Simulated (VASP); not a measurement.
# CsCaBr3 (Pm-3m) in VASP: relaxation of cell and atoms with r2SCAN

Aim: the relaxation of cell and atoms of CsCaBr3 with r2SCAN.

All numbers are computed with VASP 6.6.1; they aren't measurements. Logs are shortened: lines on timing, memory, paths and dates and some standing lists are left out, and cuts for length are marked.

## 1. The cell of the first run

It takes space group Pm-3m (No. 221, cubic). The conventional cell has a = 5.065 Å, b = 5.065 Å, c = 5.065 Å, α = 90.00°, β = 90.00°, γ = 90.00°. Within 4.7 Å of Cs (site symmetry m-3m) lie 12 Br at 3.58 Å and 8 Ca at 4.39 Å. Within 3.3 Å of Ca (site symmetry m-3m) lie 6 Br at 2.53 Å. Br (site symmetry 4/mmm) has 2 Ca at 2.53 Å within 3.3 Å.

## 2. Relaxation of cell and atoms, r2SCAN, target pressure 25 GPa, at which the enthalpy is minimised

Contents of POSCAR:

```
CsCaBr3
1.0
    5.0645051882      0.0000000000      0.0000000000
    0.0000000000      5.0645051882      0.0000000000
    0.0000000000      0.0000000000      5.0645051882
Cs Ca Br
1 1 3
Direct
    0.0000000000      0.0000000000      0.0000000000
    0.5000000000      0.5000000000      0.5000000000
    0.5000000000      0.0000000000      0.5000000000
    0.0000000000      0.5000000000      0.5000000000
    0.5000000000      0.5000000000      0.0000000000
```

Contents of INCAR.step1:

```
PREC = Accurate
ENCUT = 600
ISMEAR = 0
SIGMA = 0.02
LREAL = F
LASPH = T
NELM = 60
GGA = PE
ALGO = Normal
EDIFF = 1E-4
LWAVE = T
LCHARG = F
```

Contents of INCAR.step2:

```
PREC = Accurate
ENCUT = 600
EDIFF = 1E-6
ISMEAR = 0
SIGMA = 0.02
LREAL = F
LASPH = T
NELM = 60
ALGO = Normal
ISIF = 3
LWAVE = F
LCHARG = F
METAGGA = R2SCAN
LMIXTAU = T
IBRION = 2
NSW = 70
EDIFFG = -0.008
PSTRESS = 250.0
ISTART = 1
```

Contents of KPOINTS:

```
Automatic mesh
0
Gamma
  6 6 6
```

Potentials or basis: VASP PAW PBE potentials, release 64 (Cs_sv, Ca_sv, Br).

Launch:

```console
$ cat potpaw_PBE.64/Cs_sv/POTCAR potpaw_PBE.64/Ca_sv/POTCAR potpaw_PBE.64/Br/POTCAR > POTCAR
$ cp INCAR.step1 INCAR
$ mpirun -np 1 vasp_std > vasp.out
$ cp INCAR.step2 INCAR
$ mpirun -np 1 vasp_std > vasp.out
```

OUTCAR:

```text
PREC = Accurate
   ENCUT = 600
   EDIFF = 1E-6
   ISMEAR = 0
   LREAL = F
   LASPH = T
   NELM = 60
   ISIF = 3
   METAGGA = R2SCAN
   IBRION = 2
   NSW = 70
   EDIFFG = -0.008
   PSTRESS = 250.0
   ISTART = 1

 ion  position               nearest neighbor table
   1  0.000  0.000  0.000-
   2  0.500  0.500  0.500-   3 2.53   4 2.53   5 2.53   5 2.53   3 2.53   4 2.53
   3  0.500  0.000  0.500-   2 2.53   2 2.53
   4  0.000  0.500  0.500-   2 2.53   2 2.53
   5  0.500  0.500  0.000-   2 2.53   2 2.53

  LATTYP: Found a simple cubic cell.
 ALAT       =     5.0645051882

  Lattice vectors:

 A1 = (   5.0645051882,   0.0000000000,   0.0000000000)
 A2 = (   0.0000000000,   5.0645051882,   0.0000000000)
 A3 = (   0.0000000000,   0.0000000000,   5.0645051882)

Analysis of symmetry for initial positions (statically):
=====================================================================
 Subroutine PRICEL returns:
 Original cell was already a primitive cell.

 Routine SETGRP: Setting up the symmetry group for a
 simple cubic supercell.

 Subroutine GETGRP returns: Found 48 space group operations
 (whereof 48 operations were pure point group operations)
 out of a pool of 48 trial point group operations.

The static configuration has the point symmetry O_h .

Analysis of symmetry for dynamics (positions and initial velocities):
=====================================================================
 Subroutine PRICEL returns:
 Original cell was already a primitive cell.

 Routine SETGRP: Setting up the symmetry group for a
 simple cubic supercell.

 Subroutine GETGRP returns: Found 48 space group operations
 (whereof 48 operations were pure point group operations)
 out of a pool of 48 trial point group operations.

The dynamic configuration has the point symmetry O_h .

 Subroutine INISYM returns: Found 48 space group operations
 (whereof 48 operations are pure point group operations),
 and found     1 'primitive' translations

----------------------------------------------------------------------------------------

                                     Primitive cell

  volume of cell :     129.9006

  direct lattice vectors                    reciprocal lattice vectors
     5.064505188  0.000000000  0.000000000     0.197452656  0.000000000  0.000000000
     0.000000000  5.064505188  0.000000000     0.000000000  0.197452656  0.000000000
     0.000000000  0.000000000  5.064505188     0.000000000  0.000000000  0.197452656

  length of vectors
     5.064505188  5.064505188  5.064505188     0.197452656  0.197452656  0.197452656

  position of ions in fractional coordinates (direct lattice)
     0.000000000  0.000000000  0.000000000
[... 62 lines left out ...]
   number of dos      NEDOS =    301   number of ions     NIONS =      5
   total plane-waves  NPLWV =  64000
   dimension x,y,z NGX =    40 NGY =   40 NGZ =   40
   dimension x,y,z NGXF=    80 NGYF=   80 NGZF=   80
   ions per type =               1   1   3
   NGX,Y,Z   is equivalent  to a cutoff of  13.13, 13.13, 13.13 a.u.
   NGXF,Y,Z  is equivalent  to a cutoff of  26.26, 26.26, 26.26 a.u.
 SYSTEM =  unknown system
   PREC   = accura    normal or accurate (medium, high low for compatibility)
   ISTART =      1    job   : 0-new  1-cont  2-samecut
   ICHARG =      0    charge: 1-file 2-atom 10-const
   ISPIN  =      1    spin polarized calculation?
   LNONCOLLINEAR =      F non collinear calculations
   LSORBIT =      F    spin-orbit coupling
   LASPH  =      T    aspherical Exc in radial PAW
   ENCUT  =  600.0 eV  44.10 Ry    6.64 a.u.  10.12 10.12 10.12*2*pi/ulx,y,z
   NELM   =     60;   NELMIN=  2; NELMDL=  0     # of ELM steps
   EDIFF  = 0.1E-05   stopping-criterion for ELM
   LREAL  =      F    real-space projection
   EDIFFG = -.8E-02   stopping-criterion for IOM
   NSW    =     70    number of steps for IOM
   IBRION =      2    ionic relax: 0-MD 1-quasi-New 2-CG
   NFREE  =      1    steps in history (QN), initial steepest desc. (CG)
   ISIF   =      3    stress and relaxation
   ISYM   =      2    0-nonsym 1-usesym 2-fastsym
   POTIM  = 0.5000    time-step for ionic-motion
   TEBEG  =    0.0;   TEEND  =   0.0 temperature during run
   PSTRESS=  250.0 pullay stress
   NELECT =      40.0000    total number of electrons
   NUPDOWN=      -1.0000    fix difference up-down
   EMIN   =  10.00;   EMAX   =-10.00  energy-range for DOS
   EFERMI =   0.00;   METHOD = LEGACY
   ISMEAR =     0;   SIGMA  =   0.02  broadening in eV -4-tet -1-fermi 0-gaus
   EFERMI_NEDOS =   21; number of points for ismear=-14 and -15
   IALGO  =     38    algorithm
   IMIX   =      4    mixing-type and parameters
     AMIX     =   0.40;   BMIX     =  1.00
     AMIX_MAG =   1.60;   BMIX_MAG =  1.00
  volume/ion in A,a.u.               =      25.98       175.32
  Fermi-wavevector in a.u.,A,eV,Ry     =   1.105498  2.089088 16.628020  1.222125
  Thomas-Fermi vector in A             =   2.241985
   LORBIT       =      0    0 simple, 1 ext, 2 COOP (PROOUT), +10 PAW based schemes
   METAGGA = R2SCAN    functional components
   LHFCALC =     F    Hartree Fock is set to
   AEXX    =    0.0000 exact exchange contribution
   IVDW    =     0    specifies the selected vdW correction
   LEPSILON=     F    determine dielectric tensor
   LRPA    =     F    only Hartree local field effects (RPA)
 conjugate gradient relaxation of ions
 non-spin polarized calculation
 Gauss-broadening in eV      SIGMA  =   0.02
  energy-cutoff  :      600.00
  volume of cell :      129.90
 maximum number of plane-waves:      4385
   NGX = 21   NGY = 21   NGZ = 21

--------------------------------------- Ionic step        1  -------------------------------------------

 number of electron      39.9999997 magnetization

 Free energy of the ion-electron system (eV)
  ---------------------------------------------------
  ext. energy  EPLUGINS =         0.00000000
  ---------------------------------------------------
  free energy    TOTEN  =       -80.70800771 eV

  energy without entropy =      -80.70800771  energy(sigma->0) =      -80.70800771

 E-fermi :   1.6510     XC(G=0):  -9.8528

 val. band max:        1.4886248198   @ k =   0.5000   0.5000   0.5000
 cond. band min:       6.2985440886   @ k =   0.0000   0.0000   0.0000
 fundamental gap:      4.8099192689
 Fermi energy:         1.6510056388

 k-point     1 :       0.0000    0.0000    0.0000
  band No.  band energies     occupation
      1     -37.7300      2.00000
      2     -18.4521      2.00000
      3     -18.1602      2.00000
      4     -18.1602      2.00000
      5     -18.1602      2.00000
      6     -12.9729      2.00000
[... 651 lines left out ...]
--------------------------------------- Ionic step        4  -------------------------------------------

 number of electron      39.9999990 magnetization

 Free energy of the ion-electron system (eV)
  ---------------------------------------------------
  ext. energy  EPLUGINS =         0.00000000
  ---------------------------------------------------
  free energy    TOTEN  =       -79.71507048 eV

  energy without entropy =      -79.71507048  energy(sigma->0) =      -79.71507048

 E-fermi :   2.0825     XC(G=0): -10.1460

 val. band max:        1.9972702362   @ k =   0.0000   0.0000   0.0000
 cond. band min:       6.6322555768   @ k =   0.0000   0.0000   0.0000
 fundamental gap:      4.6349853406
 Fermi energy:         2.0824804606

 k-point     1 :       0.0000    0.0000    0.0000
  band No.  band energies     occupation
      1     -37.0850      2.00000
      2     -17.9696      2.00000
      3     -17.5876      2.00000
      4     -17.5876      2.00000
      5     -17.5876      2.00000
      6     -12.6704      2.00000
[... 565 lines left out ...]
  energy  without entropy=      -79.7150704800  energy(sigma->0) =      -79.71507048

  enthalpy is  TOTEN    =       -60.5841579945 eV   P V=       19.1309124854

 reached required accuracy - stopping structural energy minimisation
```

OUTCAR.step1:

```text
PREC = Accurate
   ENCUT = 600
   ISMEAR = 0
   LREAL = F
[... 765 lines left out ...]
      2.53225      2.53225      2.53225         0.000000      0.000000      0.000000
      2.53225      0.00000      2.53225         0.000000      0.000000      0.000000
      0.00000      2.53225      2.53225         0.000000      0.000000      0.000000
      2.53225      2.53225      0.00000         0.000000      0.000000      0.000000
 -----------------------------------------------------------------------------------
    total drift:                                0.000000      0.000000     -0.000000

  FREE ENERGIE OF THE ION-ELECTRON SYSTEM (eV)
  ---------------------------------------------------
  free  energy   TOTEN  =       -15.1241006510 eV

  energy  without entropy=      -15.1241006510  energy(sigma->0) =      -15.12410065
```

OSZICAR.step1:

```text
N       E                     dE             d eps       ncg     rms          rms(c)
DAV:   1     0.361841459494E+03    0.36184E+03   -0.20525E+04   960   0.170E+03
DAV:   2     0.105725272367E+02   -0.35127E+03   -0.34588E+03  1344   0.349E+02
DAV:   3    -0.145687035113E+02   -0.25141E+02   -0.25113E+02  1352   0.890E+01
DAV:   4    -0.156763084768E+02   -0.11076E+01   -0.11072E+01  1648   0.140E+01
DAV:   5    -0.156902504648E+02   -0.13942E-01   -0.13942E-01  1312   0.123E+00    0.505E+00
DAV:   6    -0.152541117451E+02    0.43614E+00   -0.52488E-01  1248   0.468E+00    0.323E+00
DAV:   7    -0.151183516709E+02    0.13576E+00   -0.82716E-01  1264   0.543E+00    0.823E-01
DAV:   8    -0.151237274922E+02   -0.53758E-02   -0.75785E-02  1128   0.183E+00    0.202E-01
DAV:   9    -0.151238287062E+02   -0.10121E-03   -0.18081E-03  1400   0.288E-01    0.126E-01
DAV:  10    -0.151240906910E+02   -0.26198E-03   -0.75276E-04  1224   0.181E-01    0.226E-02
DAV:  11    -0.151241006510E+02   -0.99600E-05   -0.18752E-05   888   0.329E-02
   1 F= -.15124101E+02 E0= -.15124101E+02  d E =-.112526E-27
```

Wall time 6.4 min (1 thread of AMD EPYC 9R45 (Zen 5), shared host); peak memory 0.3 GiB.

Results:

| Property | Result |
| --- | --- |
| Free energy | -79.7151 eV |
| Relaxed volume | 24.52 Å³/atom |
| Relaxed cell | a = 4.968 Å, b = 4.968 Å, c = 4.968 Å, α = 90.00°, β = 90.00°, γ = 90.00° |
| Space group after relaxing (to 0.1 Å) | Pm-3m (No. 221) |
| Energy change on relaxing (the run minimises the enthalpy) | +198.6 meV/atom |
| Ionic steps | 4 |
| Pressure after relaxing | 25.0 GPa |
| Band gap on the k mesh | 4.63 eV |

The path:
| step | energy change (eV) | largest force (eV/Å) | pressure (GPa) | volume (Å³) |
| --- | --- | --- | --- | --- |
| 1 | 0.0000 | 0.0000 | 18.88 | 129.90 |
| 2 | 2.9982 | 0.0000 | 37.13 | 112.13 |
| 3 | 0.9677 | 0.0000 | 24.83 | 122.77 |
| 4 | 0.9929 | 0.0000 | 25.00 | 122.60 |

Final structure:
```
Cs Ca Br
1.0
     4.96785    0.00000    0.00000
     0.00000    4.96785    0.00000
     0.00000    0.00000    4.96785
Cs Ca Br
1 1 3
Direct
  0.00000 0.00000 0.00000
  0.50000 0.50000 0.50000
  0.50000 0.00000 0.50000
  0.00000 0.50000 0.50000
  0.50000 0.50000 0.00000
```

Levels at points of the mesh, in eV from the valence-band top:
```tsv
k point	band 16	band 17	band 18	band 19	band 20	band 21	band 22	band 23	band 24
(0.00, 0.00, 0.00)	-1.22	-1.22	0.00	0.00	0.00	4.63	4.63	4.63	5.49
(0.50, 0.00, 0.00)	-1.70	-1.63	-1.63	-0.45	-0.45	5.06	7.28	7.28	7.53
(0.50, 0.50, 0.00)	-2.10	-1.36	-1.24	-1.24	-0.06	7.38	7.38	7.53	7.99
(0.50, 0.50, 0.50)	-2.25	-2.25	-0.01	-0.01	-0.01	6.93	6.93	6.93	7.45
```

Caveat: the cell is relaxed towards a set pressure, so the run minimises the enthalpy, not the energy; the PAW data sets were made with another functional, which shifts forces and pressure a little; spin-orbit coupling is left out, which moves the levels of the heavy elements.
